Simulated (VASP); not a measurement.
# A VASP study of Ba2TeSe (RPBE): structure first, properties next, part 3 of 5

What structure does Ba2TeSe take at this level, and what are its properties? The cell is invented: it takes the structure of a Materials Project entry for TePb2Se (space group 166 there), with some of its atoms replaced by other elements, volume scaled by an estimate. It may not be a known or stable phase.

VASP 6.6.1, plane waves and PAW; the level of theory is named at each step.

So far, gap on the k-mesh (eV): step 2 (rough relaxation of the start cell) 1.86; step 3 (full relaxation (RPBE)) 1.95. The relaxed cell has a = 4.932, c = 24.229 Å (conventional setting).

The structure was built from a prototype and need not be the compound's stable phase.

## 5. Band structure (RPBE)

Level of this step: RPBE; plane waves and PAW (Ba_sv, Te, Se); invented cell (VASP).

The mesh alone shows little of the dispersion and can miss band extrema, so KPOINTS_OPT adds a path through the symmetry points after the self-consistent cycle.

Contents of INCAR:

```
SYSTEM = Ba2TeSe
PREC = Accurate
ENCUT = 400
EDIFF = 1E-06
NELM = 100
ISMEAR = 0
SIGMA = 0.05
LREAL = .FALSE.
ALGO = Normal
GGA = RP
NBANDS = 30
LORBIT = 11
LWAVE = .FALSE.
LCHARG = .FALSE.
KPAR = 2
```

Contents of POSCAR:

```
Ba2TeSe
1.0
    2.4661263638      1.4238183138      8.0763280829
   -2.4661263638      1.4238183138      8.0763280829
    0.0000000000     -2.8476366275      8.0763280829
Ba Te Se
2 1 1
Direct
    0.7453535018      0.7453535018      0.7453535018
    0.2546464982      0.2546464982      0.2546464982
    0.5000000000      0.5000000000      0.5000000000
    0.0000000000      0.0000000000      0.0000000000
```

Contents of KPOINTS:

```
Automatic mesh
0
Gamma
5 5 5
0 0 0
```

Contents of KPOINTS_OPT:

```
Line mode
16
Line-mode
Reciprocal
  0.00000000   0.00000000   0.00000000 GAMMA
  0.50000000   0.00000000   0.00000000 L

  0.50000000   0.00000000   0.00000000 L
  0.50000000   0.18738668  -0.18738668 B1

  0.81261332   0.50000000   0.18738668 B
  0.50000000   0.50000000   0.50000000 Z

  0.50000000   0.50000000   0.50000000 Z
  0.00000000   0.00000000   0.00000000 GAMMA

  0.00000000   0.00000000   0.00000000 GAMMA
  0.34369334   0.00000000  -0.34369334 X

  0.65630666   0.34369334   0.00000000 Q
  0.50000000   0.50000000   0.00000000 F

  0.50000000   0.50000000   0.00000000 F
  0.65630666   0.65630666   0.18738668 P1

  0.65630666   0.65630666   0.18738668 P1
  0.50000000   0.50000000   0.50000000 Z

  0.50000000   0.00000000   0.00000000 L
  0.81261332   0.34369334   0.34369334 P
```

The projector-augmented-wave data sets are Ba_sv, Te and Se (PBE family, release 64).

Run with:

```bash
$ mpirun -np 2 vasp_std
```

The program printed:

```text
[... set-up lines as in an earlier step ...]
 entering main loop
       N       E                     dE             d eps       ncg     rms          rms(c)
DAV:   1     0.172117464080E+03    0.17212E+03   -0.10778E+04  1140   0.722E+02
DAV:   2    -0.525385396593E+01   -0.17737E+03   -0.16615E+03  1534   0.164E+02
DAV:   3    -0.169455073710E+02   -0.11692E+02   -0.11597E+02  1502   0.430E+01
DAV:   4    -0.173387100342E+02   -0.39320E+00   -0.39252E+00  1732   0.670E+00
DAV:   5    -0.173408823425E+02   -0.21723E-02   -0.21722E-02  1452   0.554E-01    0.515E+00
DAV:   6    -0.169162002110E+02    0.42468E+00   -0.49259E-01  1460   0.286E+00    0.332E+00
DAV:   7    -0.169596997873E+02   -0.43500E-01   -0.44202E-01  1510   0.242E+00    0.145E+00
DAV:   8    -0.169912650573E+02   -0.31565E-01   -0.59380E-02  1296   0.108E+00    0.342E-01
DAV:   9    -0.169962139683E+02   -0.49489E-02   -0.77814E-03  1456   0.434E-01    0.157E-01
DAV:  10    -0.169990868766E+02   -0.28729E-02   -0.30838E-03  1314   0.226E-01    0.656E-02
DAV:  11    -0.169999169918E+02   -0.83012E-03   -0.11248E-03  1452   0.135E-01    0.448E-02
DAV:  12    -0.169999779058E+02   -0.60914E-04   -0.13148E-04  1492   0.437E-02    0.209E-02
DAV:  13    -0.169999904794E+02   -0.12574E-04   -0.37881E-05  1338   0.214E-02    0.507E-03
DAV:  14    -0.169999914265E+02   -0.94710E-06   -0.99484E-07  1302   0.375E-03
   1 F= -.16999991E+02 E0= -.16999991E+02  d E =-.411164E-17
 Start KPOINTS_OPT (optional k-point list driver)
k-point batch [1-19\144]
       N       E                     dE             ncg
DAV:   1    -0.130505690679E+04   -0.89135E+04     1140
DAV:   2    -0.462889695374E+04   -0.33238E+04     1550
DAV:   3    -0.485560066031E+04   -0.22670E+03     1490
DAV:   4    -0.486456612104E+04   -0.89655E+01     1706
DAV:   5    -0.486463868082E+04   -0.72560E-01     1448
DAV:   6    -0.486464105838E+04   -0.23776E-02     1582
DAV:   7    -0.486464115515E+04   -0.96763E-04     1386
DAV:   8    -0.486464116157E+04   -0.64283E-05     1050
DAV:   9    -0.486464116170E+04   -0.12620E-06      860
[...]
k-point batch [134-144\144]
       N       E                     dE             ncg
DAV:   1     0.338708851171E+04   -0.87594E+04      660
DAV:   2     0.147525051041E+04   -0.19118E+04      886
DAV:   3     0.134303110207E+04   -0.13222E+03      892
DAV:   4     0.133821791194E+04   -0.48132E+01     1034
DAV:   5     0.133818525478E+04   -0.32657E-01      848
DAV:   6     0.133818473074E+04   -0.52404E-03      994
DAV:   7     0.133818472549E+04   -0.52509E-05      816
DAV:   8     0.133818472533E+04   -0.16055E-06      698
```

Run time: 3.8 min. Hardware: 2 MPI ranks of Intel Xeon 6975P-C (Granite Rapids), shared host; peak memory 0.87 GiB.

Parts of OUTCAR (step 5):

```text
   k-points           NKPTS =     19   k-points in BZ     NKDIM =     19   number of bands    NBANDS=     30

   NELECT =      32.0000    total number of electrons

 E-fermi :   1.8802

 k-point     1 :       0.0000    0.0000    0.0000
  band No.  band energies     occupation
    ...
     12       0.4629      2.00000
     13       0.4629      2.00000
     14       1.4835      2.00000
     15       1.5959      2.00000
     16       1.5959      2.00000
     17       4.3105      0.00000
     18       4.8099      0.00000
     19       4.8099      0.00000
     20       4.8114      0.00000
     21       5.4038      0.00000
    ...

  Total       -0.0058732     -0.0058732      0.0232494      0.0000000      0.0000000      0.0000000
  in kB       -0.0553033     -0.0553033      0.2189211      0.0000000      0.0000000      0.0000000
  external PRESSURE =       0.0361048 kB  Pullay stress =       0.0000000 kB

 POSITION                                       TOTAL-FORCE (eV/Angst)
 -----------------------------------------------------------------------------------
      0.00000      0.00000     18.05916         0.000000      0.000000      0.008601
      0.00000      0.00000      6.16983         0.000000     -0.000000     -0.008601
      0.00000      0.00000     12.11449        -0.000000     -0.000000      0.000000
      0.00000      0.00000      0.00000         0.000000      0.000000      0.000000
 -----------------------------------------------------------------------------------
    total drift:                               -0.000000     -0.000000      0.000000

  FREE ENERGIE OF THE ION-ELECTRON SYSTEM (eV)
  ---------------------------------------------------
  free  energy   TOTEN  =       -16.9999914265 eV

  energy  without entropy=      -16.9999914265  energy(sigma->0) =      -16.99999143

[... 8 parts as in an earlier step ...]

[... 8 further parts left out ...]
```

Spin-orbit coupling is off here; it can split and shift levels that hold much weight on Ba and Te by tenths of an eV or more.

This step gave:

```yaml
scf_cycles: 14
bands: 30
fermi_energy: 1.880 eV
pressure: 0.003610 GPa
least_gap_on_mesh_and_path: 1.859 eV
least_direct_gap_on_mesh_and_path: 2.193 eV
conduction_bottom_at_k: 0.5, 0.5, 0
least_direct_gap_at_k: 0.5, 0.5, 0
```

The electronic bands at the labelled points (eV, zero at the valence-band top; v1 is the highest filled band, c1 the lowest empty one):

| point | v4 | v3 | v2 | v1 | c1 | c2 | c3 | c4 |
| --- | --- | --- | --- | --- | --- | --- | --- | --- |
| Γ | -1.13 | -0.11 | 0.00 | 0.00 | 2.71 | 3.21 | 3.21 | 3.22 |
| 0.47 of the way | -1.05 | -0.85 | -0.46 | -0.28 | 2.90 | 3.52 | 3.90 | 4.04 |
| L | -1.01 | -0.98 | -0.88 | -0.53 | 2.84 | 3.03 | 4.78 | 5.13 |
| 0.53 of the way | -1.00 | -0.99 | -0.79 | -0.71 | 3.37 | 3.65 | 4.08 | 4.33 |
| B1 | -1.01 | -0.88 | -0.88 | -0.83 | 3.25 | 3.47 | 4.36 | 4.63 |
| jump to B | -1.01 | -0.88 | -0.88 | -0.83 | 3.25 | 3.47 | 4.36 | 4.63 |
| 0.47 of the way | -1.00 | -0.60 | -0.58 | -0.52 | 2.72 | 2.89 | 4.07 | 4.42 |
| Z | -0.94 | -0.94 | -0.35 | -0.35 | 3.30 | 3.41 | 3.79 | 3.79 |
| 0.47 of the way | -1.04 | -0.59 | -0.18 | -0.18 | 3.17 | 3.37 | 3.42 | 3.42 |
| Γ | -1.13 | -0.11 | 0.00 | 0.00 | 2.71 | 3.21 | 3.21 | 3.22 |
| 0.47 of the way | -1.03 | -0.88 | -0.70 | -0.37 | 3.37 | 3.56 | 3.70 | 3.96 |
| X | -0.99 | -0.91 | -0.87 | -0.83 | 3.26 | 3.81 | 3.94 | 4.76 |
| jump to Q | -0.99 | -0.91 | -0.87 | -0.83 | 3.26 | 3.81 | 3.94 | 4.76 |
| 0.47 of the way | -1.06 | -0.97 | -0.72 | -0.59 | 2.34 | 4.08 | 4.44 | 5.07 |
| F | -1.09 | -1.02 | -0.42 | -0.33 | 1.86 | 4.45 | 4.63 | 4.70 |
| 0.47 of the way | -1.10 | -1.03 | -0.43 | -0.34 | 1.88 | 4.39 | 4.64 | 4.65 |
| P1 | -1.10 | -1.04 | -0.48 | -0.36 | 1.97 | 4.24 | 4.56 | 4.66 |
| 0.47 of the way | -1.04 | -0.63 | -0.48 | -0.31 | 2.36 | 3.61 | 3.88 | 4.02 |
| Z | -0.94 | -0.94 | -0.35 | -0.35 | 3.30 | 3.41 | 3.79 | 3.79 |
| jump to L | -1.01 | -0.98 | -0.88 | -0.53 | 2.84 | 3.03 | 4.78 | 5.13 |
| 0.47 of the way | -1.03 | -1.03 | -0.74 | -0.47 | 2.38 | 3.58 | 4.69 | 4.97 |
| P | -1.10 | -1.04 | -0.48 | -0.36 | 1.97 | 4.24 | 4.56 | 4.66 |

Of the projections kept (Ba, Te, Se), the largest for each band there, as a share of the weight inside these atoms' spheres; weight between the spheres isn't counted:

| point | v4 | v3 | v2 | v1 | c1 | c2 | c3 | c4 |
| --- | --- | --- | --- | --- | --- | --- | --- | --- |
| Γ | Se 0.66 | Se 0.50 | Te 0.69 | Te 0.69 | Ba 0.47 | Ba 0.94 | Ba 0.94 | Ba 0.93 |
| L | Se 0.85 | Se 0.86 | Te 0.82 | Te 0.85 | Ba 0.88 | Ba 0.79 | Ba 0.73 | Ba 0.75 |
| B1 | Se 0.74 | Se 0.52 | Te 0.64 | Te 0.78 | Ba 0.82 | Ba 0.82 | Ba 0.81 | Ba 0.82 |
| B | Se 0.74 | Se 0.52 | Te 0.64 | Te 0.78 | Ba 0.82 | Ba 0.82 | Ba 0.81 | Ba 0.82 |
| Z | Se 0.87 | Se 0.87 | Te 0.85 | Te 0.85 | Ba 0.81 | Ba 0.87 | Ba 0.95 | Ba 0.95 |
| Γ | Se 0.66 | Se 0.50 | Te 0.69 | Te 0.69 | Ba 0.47 | Ba 0.94 | Ba 0.94 | Ba 0.93 |

The path lowers the gap by 0.09 eV against the mesh alone, so a band edge lies off the mesh.

## 6. Density of states (RPBE)

Here the states are counted by energy and projected on the atoms. The mesh is finer than in the run before.

Edit INCAR of step 5 so:

```diff
@@ -5,3 +5,3 @@
 NELM = 100
-ISMEAR = 0
+ISMEAR = -5
 SIGMA = 0.05
@@ -15 +15,2 @@
 KPAR = 2
+NEDOS = 2001
```

POSCAR is that of step 5.

Contents of KPOINTS:

```
Automatic mesh
0
Gamma
7 7 7
0 0 0
```

Run with:

```bash
$ mpirun -np 2 vasp_std
```

The program printed:

```text
[... set-up lines as in an earlier step ...]
 entering main loop
       N       E                     dE             d eps       ncg     rms          rms(c)
DAV:   1     0.172056847607E+03    0.17206E+03   -0.10746E+04  2640   0.723E+02
DAV:   2    -0.517652045403E+01   -0.17723E+03   -0.16561E+03  3592   0.163E+02
DAV:   3    -0.169709758983E+02   -0.11794E+02   -0.11693E+02  3496   0.433E+01
DAV:   4    -0.173383999916E+02   -0.36742E+00   -0.36692E+00  3944   0.660E+00
DAV:   5    -0.173414900855E+02   -0.30901E-02   -0.30898E-02  3392   0.591E-01    0.515E+00
DAV:   6    -0.169173084443E+02    0.42418E+00   -0.49371E-01  3382   0.286E+00    0.332E+00
DAV:   7    -0.169607917980E+02   -0.43483E-01   -0.44106E-01  3498   0.242E+00    0.146E+00
DAV:   8    -0.169923587978E+02   -0.31567E-01   -0.59412E-02  3032   0.108E+00    0.341E-01
DAV:   9    -0.169972852284E+02   -0.49264E-02   -0.77456E-03  3306   0.433E-01    0.157E-01
DAV:  10    -0.170001363888E+02   -0.28512E-02   -0.29952E-03  2982   0.223E-01    0.680E-02
DAV:  11    -0.170010163768E+02   -0.87999E-03   -0.12047E-03  3270   0.141E-01    0.453E-02
DAV:  12    -0.170010746436E+02   -0.58267E-04   -0.13310E-04  3482   0.446E-02    0.226E-02
DAV:  13    -0.170010862909E+02   -0.11647E-04   -0.37573E-05  3072   0.214E-02    0.564E-03
DAV:  14    -0.170010873095E+02   -0.10186E-05   -0.10410E-06  3050   0.397E-03    0.244E-03
DAV:  15    -0.170010885711E+02   -0.12616E-05   -0.22051E-06  2732   0.567E-03    0.176E-03
DAV:  16    -0.170010885619E+02    0.92198E-08   -0.18557E-07  2164   0.203E-03
   1 F= -.17001089E+02 E0= -.17001089E+02  d E =0.000000E+00
```

It took 1.7 min on 2 MPI ranks; peak memory 1 GiB; 3.4 min of CPU time.

From OUTCAR (step 6):

```text
   k-points           NKPTS =     44   k-points in BZ     NKDIM =     44   number of bands    NBANDS=     30

   NELECT =      32.0000    total number of electrons

 E-fermi :   1.6084

 k-point     1 :       0.0000    0.0000    0.0000
  band No.  band energies     occupation
    ...
     12       0.4624      2.00000
     13       0.4624      2.00000
     14       1.4829      2.00000
     15       1.5952      2.00000
     16       1.5952      2.00000
     17       4.3105      0.00000
     18       4.8097      0.00000
     19       4.8097      0.00000
     20       4.8111      0.00000
     21       5.4037      0.00000
    ...

  Total       -0.0157219     -0.0157219      0.0216757      0.0000000      0.0000000      0.0000000
  in kB       -0.1480404     -0.1480404      0.2041030      0.0000000      0.0000000      0.0000000
  external PRESSURE =      -0.0306593 kB  Pullay stress =       0.0000000 kB

 POSITION                                       TOTAL-FORCE (eV/Angst)
 -----------------------------------------------------------------------------------
      0.00000      0.00000     18.05916        -0.000000      0.000000      0.007605
      0.00000      0.00000      6.16983        -0.000000     -0.000000     -0.007605
      0.00000      0.00000     12.11449         0.000000     -0.000000      0.000000
      0.00000      0.00000      0.00000        -0.000000     -0.000000     -0.000000
 -----------------------------------------------------------------------------------
    total drift:                               -0.000000     -0.000000      0.000000

  FREE ENERGIE OF THE ION-ELECTRON SYSTEM (eV)
  ---------------------------------------------------
  free  energy   TOTEN  =       -17.0010885619 eV

  energy  without entropy=      -17.0010885619  energy(sigma->0) =      -17.00108856

[... 6 parts as in an earlier step ...]

[... 10 further parts left out ...]
```

Numbers from this step:

```yaml
scf_cycles: 16
irreducible_k_points: 44
fermi_energy: 1.608 eV
pressure: -0.003066 GPa
conduction_bottom_at_k: -0.4286, -0.4286, 0.1429
least_direct_gap_at_k: -0.4286, -0.4286, 0.1429
gap_on_the_k_mesh: 1.907 eV
least_direct_gap_on_the_k_mesh: 2.236 eV
```

The density of states has structure finer than the step of the table below, so its rows give means over 0.5 eV, whole bins alone (the curve runs from -12.0 to 4.48 eV). Peaks (eV: height): total -10.54: 22.0, -8.88: 20.1, -1.61: 11.1, -1.05: 21.2; Ba d -1.05: 1.17; Se p -1.61: 2.54, -1.05: 7.57; Te p -1.61: 1.15, -1.37: 0.923, -0.74: 2.78, -0.50: 2.59; Ba p -10.54: 2.98, -8.88: 1.05, -1.05: 0.372.

States under -12.0 eV and over 4.5 eV are left out. Density of states against energy, zero at the valence-band top; means over each step; 7 of 8 lines; values in states/eV/cell:

| energy (eV) | total | Ba d | Se p | Te p | Ba p | Ba s | Se s |
| --- | --- | --- | --- | --- | --- | --- | --- |
| -11.0 | 1.1e-4 | 0 | 0 | 0 | 1.2e-5 | 0 | 7.0e-5 |
| -10.5 | 3.99 | 0.0110 | 0 | 6.2e-4 | 0.539 | 0.00444 | 2.52 |
| -10.0 | 0 | 0 | 0 | 0 | 0 | 0 | 0 |
| -9.5 | 0 | 0 | 0 | 0 | 0 | 0 | 0 |
| -9.0 | 3.99 | 0.0157 | 5.7e-4 | 1.6e-5 | 0.213 | 0.00518 | 0.00855 |
| -8.5 | 0 | 0 | 0 | 0 | 0 | 0 | 0 |
| -8.0 | 0 | 0 | 0 | 0 | 0 | 0 | 0 |
| -7.5 | 0 | 0 | 0 | 0 | 0 | 0 | 0 |
| -7.0 | 0 | 0 | 0 | 0 | 0 | 0 | 0 |
| -6.5 | 0 | 0 | 0 | 0 | 0 | 0 | 0 |
| -6.0 | 0 | 0 | 0 | 0 | 0 | 0 | 0 |
| -5.5 | 0 | 0 | 0 | 0 | 0 | 0 | 0 |
| -5.0 | 0 | 0 | 0 | 0 | 0 | 0 | 0 |
| -4.5 | 0 | 0 | 0 | 0 | 0 | 0 | 0 |
| -4.0 | 0 | 0 | 0 | 0 | 0 | 0 | 0 |
| -3.5 | 0 | 0 | 0 | 0 | 0 | 0 | 0 |
| -3.0 | 0 | 0 | 0 | 0 | 0 | 0 | 0 |
| -2.5 | 0 | 0 | 0 | 0 | 0 | 0 | 0 |
| -2.0 | 0.788 | 0.0199 | 0.157 | 0.0913 | 0.00493 | 0.0239 | 4.3e-4 |
| -1.5 | 5.66 | 0.165 | 1.32 | 0.620 | 0.0741 | 0.122 | 0.00388 |
| -1.0 | 9.95 | 0.469 | 2.51 | 1.35 | 0.215 | 0.0220 | 0.00238 |
| -0.5 | 7.10 | 0.247 | 0.755 | 2.07 | 0.148 | 0.0102 | 0.00249 |
| 0.0 | 0.444 | 0.0118 | 0.0503 | 0.143 | 0.00567 | 1.4e-4 | 3.4e-5 |
| 0.5 | 0 | 0 | 0 | 0 | 0 | 0 | 0 |
| 1.0 | 0 | 0 | 0 | 0 | 0 | 0 | 0 |
| 1.5 | 0 | 0 | 0 | 0 | 0 | 0 | 0 |
| 2.0 | 0.300 | 0.0848 | 0.00272 | 0.00273 | 1.1e-4 | 1.2e-4 | 3.6e-5 |
| 2.5 | 1.51 | 0.441 | 0.0219 | 0.0197 | 0.00155 | 0.00193 | 9.7e-4 |
| 3.0 | 2.31 | 0.667 | 0.0413 | 0.0333 | 0.00588 | 0.0203 | 0.0132 |
| 3.5 | 3.94 | 1.15 | 0.0906 | 0.0588 | 0.0215 | 0.0476 | 0.0354 |
| 4.0 | 4.34 | 1.43 | 0.0820 | 0.0635 | 0.0314 | 0.0644 | 0.0511 |

The gap on this mesh is 1.91 eV, over the 1.86 eV of the band run, since this mesh misses a band edge. In the top eV of the valence band the largest shares in the PAW spheres are Te p 26 % and Se p 13 %. The rest lies in smaller channels or between the spheres.

(Continued in part 4 of 5.)

[Lines on the potential files, build, host, timing and source positions are cut from VASP's logs without a mark.]

[Logs are printed without paths, hosts, clocks, repeated set-up lines and the standing remarks that a program may print on its own settings, such as how far it seeks lower states.]

[Hosts, paths, dates, database ids (printed as entryN), source tags and the programs' standing remarks are cut or masked in the printed files.]

[A measured line is paired with the nearest computed mode of its activity, which favours agreement.]

[In band tables of VASP the shares of atoms and orbitals are scaled to a sum of 1 inside the atoms' spheres.]
